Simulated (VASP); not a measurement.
# A VASP study of BiPO4 (r2SCAN): structure first, properties next

What structure does BiPO4 take at this level, and what are its properties? The steps: relaxing cell and atoms (r2SCAN), density, ELF and potential (r2SCAN), bands along the symmetry lines (r2SCAN), density of states (r2SCAN), field gradients at the nuclei (r2SCAN) and independent-particle dielectric function (r2SCAN). The start is a computed cell from the Materials Project.

Program: VASP 6.6.1. Level of theory: r2SCAN; plane waves and PAW (Bi_d, P, O). Results are calculated unless marked as measured.

### Step 1. The structure

Before any relaxation, the start is as follows. It takes space group P2_1/m (No. 11, monoclinic). Conventional cell: a = 4.717 Å, b = 7.167 Å, c = 4.722 Å, α = 90.00°, β = 95.40°, γ = 90.00°. Nearest to Bi lie 8 O at 2.39 to 2.70 Å. Nearest to P lie 4 O at 1.53 to 1.55 Å. Nearest to O lie 1 P at 1.55 Å and 2 Bi at 2.39 to 2.41 Å. O has 1 P at 1.53 Å and 2 Bi at 2.39 to 2.69 Å nearest. O has 1 P at 1.53 Å and 2 Bi at 2.39 to 2.70 Å nearest. Farther neighbours and most contacts between anions are not listed.

Coordinates:

```
Bi P O
1.0
     4.71744    0.00000    0.00000
     0.00000    7.16707    0.00000
    -0.44416    0.00000    4.70068
Bi P O
2 2 8
Direct
  0.86634 0.25000 0.86382
  0.13366 0.75000 0.13618
  0.34565 0.25000 0.34166
  0.65435 0.75000 0.65834
  0.19261 0.41794 0.18850
  0.68701 0.75000 0.33889
  0.80739 0.91794 0.81150
  0.80739 0.58206 0.81150
  0.19261 0.08206 0.18850
  0.31299 0.25000 0.66111
  0.66555 0.25000 0.30919
  0.33445 0.75000 0.69081
```

### Step 2. Relaxing cell and atoms (r2SCAN)

The start need not lie at this functional's minimum. ISIF = 3 frees volume, shape and positions, and EDIFFG sets the threshold on forces and stress at which the search stops. r2SCAN adds the kinetic-energy density, costs more than a GGA and is run with LASPH.

Contents of INCAR:

```
SYSTEM = BiPO4
PREC = Accurate
ENCUT = 520
EDIFF = 1E-06
NELM = 100
ISMEAR = 0
SIGMA = 0.05
LREAL = .FALSE.
ALGO = Normal
METAGGA = R2SCAN
LASPH = .TRUE.
NBANDS = 56
LORBIT = 11
LWAVE = .FALSE.
LCHARG = .FALSE.
KPAR = 8
IBRION = 2
NSW = 60
ISIF = 3
EDIFFG = -0.01
```

Contents of POSCAR:

```
BiPO4
1.0
    4.7174358500      0.0000000000      0.0000000000
    0.0000000000      7.1670668400      0.0000000000
   -0.4441647008      0.0000000000      4.7006794502
Bi P O
2 2 8
Direct
    0.8663366200      0.2500000000      0.8638199300
    0.1336633800      0.7500000000      0.1361800700
    0.3456510900      0.2500000000      0.3416556400
    0.6543489100      0.7500000000      0.6583443600
    0.1926128000      0.4179364800      0.1884995200
    0.6870052300      0.7500000000      0.3388855600
    0.8073872000      0.9179364800      0.8115004800
    0.8073872000      0.5820635200      0.8115004800
    0.1926128000      0.0820635200      0.1884995200
    0.3129947700      0.2500000000      0.6611144400
    0.6655487200      0.2500000000      0.3091949700
    0.3344512800      0.7500000000      0.6908050300
```

Contents of KPOINTS:

```
Automatic mesh
0
Gamma
5 3 5
0 0 0
```

Potentials, in the order of the species: Bi_d, P and O (PBE family, release 64).

Command:

```console
> mpirun -np 8 vasp_std
```

What it wrote:

```text
[banner, memory and clock lines left out]
running    8 mpi-ranks, on    1 nodes
 distrk:  each k-point on    1 cores,    8 groups
 distr:  one band on    1 cores,    1 groups

 POSCAR found type information on POSCAR BiP O
 POSCAR found :  3 types and      12 ions
|                                                                             |
|           W    W    AA    RRRRR   N    N  II  N    N   GGGG   !!!           |
|           W    W   A  A   R    R  NN   N  II  NN   N  G    G  !!!           |
|           W    W  A    A  R    R  N N  N  II  N N  N  G       !!!           |
|           W WW W  AAAAAA  RRRRR   N  N N  II  N  N N  G  GGG   !            |
|           WW  WW  A    A  R   R   N   NN  II  N   NN  G    G                |
|           W    W  A    A  R    R  N    N  II  N    N   GGGG   !!!           |
|                                                                             |
|     For optimal performance we recommend to set                             |
|       NCORE = 2 up to number-of-cores-per-socket                            |
|     NCORE specifies how many cores store one orbital (NPAR=cpu/NCORE).      |
|     This setting can greatly improve the performance of VASP for DFT.       |
|     The default, NCORE=1 might be grossly inefficient on modern             |
|     multi-core architectures or massively parallel machines. Do your        |
|     Unfortunately you need to use the default for GW and RPA                |
|     calculations (for HF NCORE is supported but not extensively tested      |
|     yet).                                                                   |
|                                                                             |

|                                                                             |
|               ----> ADVICE to this user running VASP <----                  |
|                                                                             |
|     You enforced a specific xc type in the INCAR file but a different       |
|     [... a line on the potential file left out ...]
|     I HOPE YOU KNOW WHAT YOU ARE DOING!                                     |
|                                                                             |

 LDA part: xc-table for (None), standard interpolation
 POSCAR, INCAR and KPOINTS ok, starting setup
 FFT: planning ... GRIDC
 FFT: planning ... GRID_SOFT
 FFT: planning ... GRID
 WAVECAR not read
 entering main loop
       N       E                     dE             d eps       ncg     rms          rms(c)
DAV:   1     0.955738500137E+03    0.95574E+03   -0.45386E+04  2912   0.180E+03
DAV:   2    -0.792859577572E+02   -0.10350E+04   -0.98710E+03  3216   0.505E+02
DAV:   3    -0.237961244539E+03   -0.15868E+03   -0.15554E+03  3248   0.207E+02
DAV:   4    -0.246409405837E+03   -0.84482E+01   -0.83643E+01  3584   0.503E+01
DAV:   5    -0.246747688098E+03   -0.33828E+00   -0.33788E+00  4088   0.103E+01    0.344E+01
DAV:   6    -0.207262093588E+03    0.39486E+02   -0.26567E+01  4208   0.432E+01    0.181E+01
DAV:   7    -0.207928555370E+03   -0.66646E+00   -0.75745E+00  4128   0.155E+01    0.522E+00
DAV:   8    -0.208022492503E+03   -0.93937E-01   -0.11078E+00  3616   0.712E+00    0.262E+00
DAV:   9    -0.208053030923E+03   -0.30538E-01   -0.18038E-01  3856   0.283E+00    0.551E-01
DAV:  10    -0.208056277481E+03   -0.32466E-02   -0.21580E-02  3448   0.744E-01    0.380E-01
DAV:  11    -0.208056924290E+03   -0.64681E-03   -0.62741E-03  4216   0.564E-01    0.122E-01
DAV:  12    -0.208056826630E+03    0.97660E-04   -0.15407E-03  4136   0.291E-01    0.121E-01
DAV:  13    -0.208056861794E+03   -0.35165E-04   -0.22000E-04  3864   0.102E-01    0.180E-02
DAV:  14    -0.208056862755E+03   -0.96036E-06   -0.21759E-05  3808   0.253E-02    0.174E-02
DAV:  15    -0.208056863361E+03   -0.60571E-06   -0.51812E-06  2920   0.137E-02
   1 F= -.20805686E+03 E0= -.20805686E+03  d E =-.208057E+03
 curvature:   0.00 expect dE= 0.000E+00 dE for cont linesearch  0.000E+00
 trial: gam= 0.00000 g(F)=  0.649E-03 g(S)=  0.112E-01 ort = 0.000E+00 (trialstep = 0.100E+01)
 search vector abs. value=  0.118E-01
 bond charge predicted
       N       E                     dE             d eps       ncg     rms          rms(c)
DAV:   1    -0.208134006955E+03   -0.77144E-01   -0.24198E+00  4096   0.130E+01    0.207E+00
DAV:   2    -0.208064761523E+03    0.69245E-01   -0.23347E-01  3304   0.323E+00    0.604E-01
DAV:   3    -0.208057168297E+03    0.75932E-02   -0.31283E-02  4120   0.159E+00    0.194E-01
DAV:   4    -0.208056635459E+03    0.53284E-03   -0.51218E-03  4312   0.639E-01    0.746E-02
DAV:   5    -0.208056684119E+03   -0.48660E-04   -0.68658E-04  3360   0.136E-01    0.347E-02
DAV:   6    -0.208056694632E+03   -0.10513E-04   -0.86710E-05  3872   0.723E-02    0.157E-02
DAV:   7    -0.208056695867E+03   -0.12354E-05   -0.11885E-05  3528   0.185E-02    0.943E-03
DAV:   8    -0.208056696129E+03   -0.26151E-06   -0.11121E-06  2064   0.886E-03
   2 F= -.20805670E+03 E0= -.20805670E+03  d E =0.167232E-03
[... from here on, the cycles between the ionic steps are left out ...]
   3 F= -.20805983E+03 E0= -.20805983E+03  d E =-.296587E-02
   4 F= -.20806001E+03 E0= -.20806001E+03  d E =-.180711E-03
   5 F= -.20806083E+03 E0= -.20806083E+03  d E =-.999414E-03
   6 F= -.20806083E+03 E0= -.20806083E+03  d E =0.343195E-05
   7 F= -.20806091E+03 E0= -.20806091E+03  d E =-.812208E-04
   8 F= -.20806106E+03 E0= -.20806106E+03  d E =-.148412E-03
   9 F= -.20806124E+03 E0= -.20806124E+03  d E =-.325343E-03
  10 F= -.20806134E+03 E0= -.20806134E+03  d E =-.100127E-03
  11 F= -.20806135E+03 E0= -.20806135E+03  d E =-.110142E-03
  12 F= -.20806140E+03 E0= -.20806140E+03  d E =-.528397E-04
  13 F= -.20806142E+03 E0= -.20806142E+03  d E =-.787644E-04
  14 F= -.20806146E+03 E0= -.20806146E+03  d E =-.329146E-04
  15 F= -.20806148E+03 E0= -.20806148E+03  d E =-.569940E-04
  16 F= -.20806152E+03 E0= -.20806152E+03  d E =-.358669E-04
  17 F= -.20806154E+03 E0= -.20806154E+03  d E =-.626432E-04
  18 F= -.20806157E+03 E0= -.20806157E+03  d E =-.249102E-04
  19 F= -.20806159E+03 E0= -.20806159E+03  d E =-.448555E-04
 curvature:  -2.10 expect dE=-0.259E-03 dE for cont linesearch -0.202E-05
 trial: gam= 0.41610 g(F)=  0.890E-04 g(S)=  0.344E-04 ort = 0.233E-04 (trialstep = 0.390E+00)
 search vector abs. value=  0.241E-03
 bond charge predicted
       N       E                     dE             d eps       ncg     rms          rms(c)
DAV:   1    -0.208061612696E+03   -0.23954E-04   -0.99245E-03  2976   0.494E-01    0.355E-02
DAV:   2    -0.208061629854E+03   -0.17158E-04   -0.26210E-04  3584   0.923E-02    0.118E-02
DAV:   3    -0.208061628546E+03    0.13075E-05   -0.13051E-05  3832   0.224E-02    0.661E-03
DAV:   4    -0.208061628020E+03    0.52584E-06   -0.14850E-06  2080   0.112E-02
  20 F= -.20806163E+03 E0= -.20806163E+03  d E =-.394102E-04
 trial-energy change:   -0.000039  1 .order   -0.000038   -0.000052   -0.000023
 step:   0.7106(harm=  0.7106)  dis= 0.00081  next Energy=  -208.061636 (dE=-0.473E-04)
 reached required accuracy - stopping structural energy minimisation
```

The job ended after 9.6 min (8 MPI ranks of Intel Xeon 6975P-C (Granite Rapids), shared host; peak memory 3.4 GiB).

The logs omit lines about the potential files and the build; timing stands in the text.

From OUTCAR (step 2):

```text
ion  position               nearest neighbor table
   1  0.866  0.250  0.864-  11 2.39   9 2.39   5 2.39  10 2.39   8 2.41   7 2.41  10 2.69  11 2.70
                             3 3.04   3 3.31
   2  0.134  0.750  0.136-  12 2.39   8 2.39   7 2.39   6 2.39   9 2.41   5 2.41   6 2.69  12 2.70
                             4 3.04   4 3.31
   3  0.346  0.250  0.342-  10 1.53  11 1.53   5 1.55   9 1.55   1 3.04   1 3.31
   4  0.654  0.750  0.658-   6 1.53  12 1.53   8 1.55   7 1.55   2 3.04   2 3.31
   5  0.193  0.418  0.188-   3 1.55   1 2.39   2 2.41
   6  0.687  0.750  0.339-   4 1.53   2 2.39   2 2.69
   7  0.807  0.918  0.812-   4 1.55   2 2.39   1 2.41
   8  0.807  0.582  0.812-   4 1.55   2 2.39   1 2.41
   9  0.193  0.082  0.188-   3 1.55   1 2.39   2 2.41
  10  0.313  0.250  0.661-   3 1.53   1 2.39   1 2.69
  11  0.666  0.250  0.309-   3 1.53   1 2.39   1 2.70
  12  0.334  0.750  0.691-   4 1.53   2 2.39   2 2.70

  LATTYP: Found a simple monoclinic cell.
 ALAT       =     4.7174358500
 B/A-ratio  =     1.5192717120
 C/A-ratio  =     1.0008863740
 COS(beta)  =    -0.0940704585

 Subroutine GETGRP returns: Found  4 space group operations
 (whereof  2 operations were pure point group operations)

The static configuration has the point symmetry S_2 .
 The point group associated with its full space group is C_2h.

 Found     26 irreducible k-points:

   k-points           NKPTS =     26   k-points in BZ     NKDIM =     26   number of bands    NBANDS=     56

   dimension x,y,z NGX =    36 NGY =   54 NGZ =   36
   dimension x,y,z NGXF=    72 NGYF=  108 NGZF=   72

   ENCUT  =  520.0 eV  38.22 Ry    6.18 a.u.   8.77 13.33  8.78*2*pi/ulx,y,z

   NELECT =      88.0000    total number of electrons

 k-points in reciprocal lattice and weights: Automatic mesh
   0.00000000  0.00000000  0.00000000       0.013
   0.20000000  0.00000000 -0.00000000       0.027
   0.40000000  0.00000000 -0.00000000       0.027
   0.00000000  0.33333333  0.00000000       0.027
   0.20000000  0.33333333 -0.00000000       0.053
   0.40000000  0.33333333 -0.00000000       0.053
   0.00000000  0.00000000  0.20000000       0.027
   0.20000000  0.00000000  0.20000000       0.027
   0.40000000  0.00000000  0.20000000       0.027
[...]
-0.40000000  0.33333333  0.40000000       0.053
  -0.20000000  0.33333333  0.40000000       0.053

 average (electrostatic) potential at core
       1-113.0076       2-113.0076       3 -88.2652       4 -88.2652       5 -74.0701
       6 -73.9247       7 -74.0701       8 -74.0701       9 -74.0701      10 -73.9247
      11 -73.9477      12 -73.9477

 E-fermi :   3.6755

 k-point     1 :       0.0000    0.0000    0.0000
  band No.  band energies     occupation
    ...
     40       1.9925      2.00000
     41       2.0861      2.00000
     42       2.3012      2.00000
     43       2.3756      2.00000
     44       2.5294      2.00000
     45       8.8812      0.00000
     46       9.7432      0.00000
     47       9.9363      0.00000
     48      10.0055      0.00000
     49      10.3540      0.00000
    ...

 k-point     2 :       0.2000    0.0000   -0.0000
  band No.  band energies     occupation
    ...
     40       1.8665      2.00000
     41       2.2845      2.00000
     42       2.3885      2.00000
     43       2.4003      2.00000
     44       2.6486      2.00000
     45       8.7020      0.00000
     46       9.3475      0.00000
     47       9.8607      0.00000
     48       9.8764      0.00000
     49      10.0507      0.00000
    ...

 k-point     3 :       0.4000    0.0000   -0.0000
  band No.  band energies     occupation
    ...
     40       2.1358      2.00000
     41       2.7918      2.00000
     42       2.8677      2.00000
     43       2.8730      2.00000
     44       3.0344      2.00000
     45       7.9959      0.00000
     46       8.6255      0.00000
     47       9.6109      0.00000
     48       9.6336      0.00000
     49      10.4314      0.00000
    ...

  Total        0.0591814     -0.0677391      0.0442685      0.0000000      0.0000000      0.0022324
  in kB        0.5910448     -0.6765103      0.4421093      0.0000000      0.0000000      0.0222949
  external PRESSURE =       0.1188812 kB  Pullay stress =       0.0000000 kB

  energy-cutoff  :      520.00
  volume of cell :      160.43
      direct lattice vectors                 reciprocal lattice vectors
     4.734426800  0.000000000  0.007984622     0.211185734  0.000000000  0.019613113
     0.000000000  7.186921506  0.000000000     0.000000000  0.139141634  0.000000000
    -0.437803661  0.000000000  4.714085284    -0.000357702  0.000000000  0.212097011

 POSITION                                       TOTAL-FORCE (eV/Angst)
 -----------------------------------------------------------------------------------
      3.72495      1.79673      4.08326        -0.006713     -0.000000     -0.006424
      0.57168      5.39019      0.63881         0.006713     -0.000000      0.006424
      1.48255      1.79673      1.61039        -0.000106     -0.000000      0.002168
      2.81407      5.39019      3.11168         0.000106     -0.000000     -0.002168
      0.82493      3.00105      0.89054        -0.004466     -0.001513     -0.001433
      3.10599      5.39019      1.60933        -0.001853     -0.000000     -0.002625
      3.47169      6.59451      3.83153         0.004466     -0.001513      0.001433
      3.47169      4.18587      3.83153         0.004466      0.001513      0.001433
      0.82493      0.59241      0.89054        -0.004466      0.001513     -0.001433
      1.19064      1.79673      3.11274         0.001853     -0.000000      0.002625
      3.00563      1.79673      1.45174         0.001461     -0.000000     -0.005401
      1.29100      5.39019      3.27033        -0.001461     -0.000000      0.005401
 -----------------------------------------------------------------------------------
    total drift:                                0.000000      0.000000     -0.000000

  FREE ENERGIE OF THE ION-ELECTRON SYSTEM (eV)
  ---------------------------------------------------
  free  energy   TOTEN  =      -208.0616280203 eV

  energy  without entropy=     -208.0616280203  energy(sigma->0) =     -208.06162802

 reached required accuracy - stopping structural energy minimisation

 total charge
# of ion       s       p       d       tot
------------------------------------------
    1        1.677   0.638  10.008  12.324
    2        1.677   0.638  10.008  12.324
    3        0.905   1.517   0.000   2.422
    4        0.905   1.517   0.000   2.422
    5        1.574   3.610   0.000   5.184
    6        1.577   3.594   0.000   5.171
    7        1.574   3.610   0.000   5.184
    8        1.574   3.610   0.000   5.184
    9        1.574   3.610   0.000   5.184
   10        1.577   3.594   0.000   5.171
   11        1.577   3.595   0.000   5.172
   12        1.577   3.595   0.000   5.172
--------------------------------------------------
tot         17.766  33.129  20.016  70.911

[... 3 further parts left out ...]
```

CONTCAR:

```
BiPO4
   1.00000000000000
     4.7344267995209997    0.0000000000000000    0.0079846222958737
     0.0000000000000000    7.1869215061872476    0.0000000000000000
    -0.4378036607579978    0.0000000000000000    4.7140852844990659
  Bi              P               O
     2     2     8
Direct
     0.8667411070773738    0.2500000000000000    0.8647137891352163
     0.1332588929226262    0.7500000000000000    0.1352862108647835
     0.3446782424939721    0.2500000000000000    0.3410283784846829
     0.6553217575060277    0.7500000000000000    0.6589716215153171
     0.1916799121870146    0.4175712496660158    0.1885863218592709
     0.6875040325569586    0.7500000000000000    0.3402228069281070
     0.8083200878129854    0.9175712496660157    0.8114136781407294
     0.8083200878129854    0.5824287503339843    0.8114136781407294
     0.1916799121870146    0.0824287503339842    0.1885863218592709
     0.3124959674430416    0.2500000000000000    0.6597771930718932
     0.6632187431998740    0.2500000000000000    0.3068349531543601
     0.3367812568001258    0.7500000000000000    0.6931650468456398
```

The gap is read on the k-mesh alone, so it is an upper bound where the band edges lie off the mesh. The PAW data sets were made with PBE, which is usual practice but a small mismatch for other functionals. The run keeps the 4 symmetry operations of its start, so it cannot find a distortion of lower symmetry.

Relaxation path:

```csv
step,energy less that of the first step (eV),largest force (eV/Å),pressure (GPa),volume (Å³)
1,0.0000,0.0493,0.94,158.93
2,0.0002,0.2193,-1.02,160.73
3,-0.0030,0.1145,-0.03,159.82
4,-0.0031,0.1338,-0.01,160.35
5,-0.0040,0.0375,-0.02,160.10
6,-0.0040,0.0906,0.08,160.11
7,-0.0040,0.0331,0.03,160.10
8,-0.0042,0.0245,0.03,160.14
9,-0.0044,0.0231,0.03,160.23
10,-0.0045,0.0177,-0.04,160.31
11,-0.0045,0.0315,-0.08,160.34
12,-0.0045,0.0185,-0.05,160.35
13,-0.0046,0.0308,-0.01,160.35
14,-0.0046,0.0172,0.01,160.35
15,-0.0046,0.0199,0.05,160.34
16,-0.0047,0.0108,0.03,160.36
17,-0.0047,0.0141,-0.01,160.40
18,-0.0047,0.0124,-0.02,160.41
19,-0.0047,0.0158,-0.02,160.44
20,-0.0048,0.0093,0.01,160.43
```

```csv
cell as run,before,after,change
a (Å),4.717,4.734,+0.4 %
b (Å),7.167,7.187,+0.3 %
c (Å),4.722,4.734,+0.3 %
β (°),95.40,95.21,-0.2 %
volume (Å³/atom),13.24,13.37,+0.9 %
```

The atoms that moved most (Å, as changes of fractional coordinates times the final cell):

```csv
atom,dx,dy,dz,length
O11,-0.010,0.000,-0.011,0.015
O12,0.010,0.000,0.011,0.015
O6,0.002,0.000,0.006,0.007
O10,-0.002,0.000,-0.006,0.007
P4,0.004,0.000,0.003,0.005
P3,-0.004,0.000,-0.003,0.005
O8,0.004,0.003,0.000,0.005
O7,0.004,-0.003,0.000,0.005
```

Final coordinates:

```
Bi P O
1.0
     4.73443    0.00000    0.00798
     0.00000    7.18692    0.00000
    -0.43780    0.00000    4.71409
Bi P O
2 2 8
Cartesian
  3.7249 1.7967 4.0833
  0.5717 5.3902 0.6388
  1.4826 1.7967 1.6104
  2.8141 5.3902 3.1117
  0.8249 3.0011 0.8905
  3.1060 5.3902 1.6093
  3.4717 6.5945 3.8315
  3.4717 4.1859 3.8315
  0.8249 0.5924 0.8905
  1.1906 1.7967 3.1127
  3.0056 1.7967 1.4517
  1.2910 5.3902 3.2703
```

A gap read on the k-mesh alone can miss the band edges.

This step gave:

```
electrons                       : 88
bands                           : 56
irreducible k-points            : 26
symmetry operations             : 4
free energy (TOTEN)             : -208.0616 eV
Fermi energy                    : 3.675 eV
pressure                        : 0.01189 GPa
metallic                        : no
valence top at k                : -0.4, 0.3333, 0.2
conduction bottom at k          : 0.4, 0, 0
least direct gap at k           : 0.4, 0.3333, 0
SCF cycles over all ionic steps : 117
gap on the k-mesh               : 4.579 eV
least direct gap on the k-mesh  : 4.917 eV
```

It ends with a largest force of 0.009 eV/Å and a pressure of 0.01 GPa.

(Part 1 of 5 ends here.)

[Lines on the potential files, build, host, timing and source positions are cut from VASP's logs without a mark.]

[Logs are printed without paths, hosts, clocks, repeated set-up lines and the standing remarks that a program may print on its own settings, such as how far it seeks lower states.]

[Hosts, paths, dates, database ids (printed as entryN), source tags and the programs' standing remarks are cut or masked in the printed files.]

[A measured line is paired with the nearest computed mode of its activity, which favours agreement.]

[In band tables of VASP the shares of atoms and orbitals are scaled to a sum of 1 inside the atoms' spheres.]
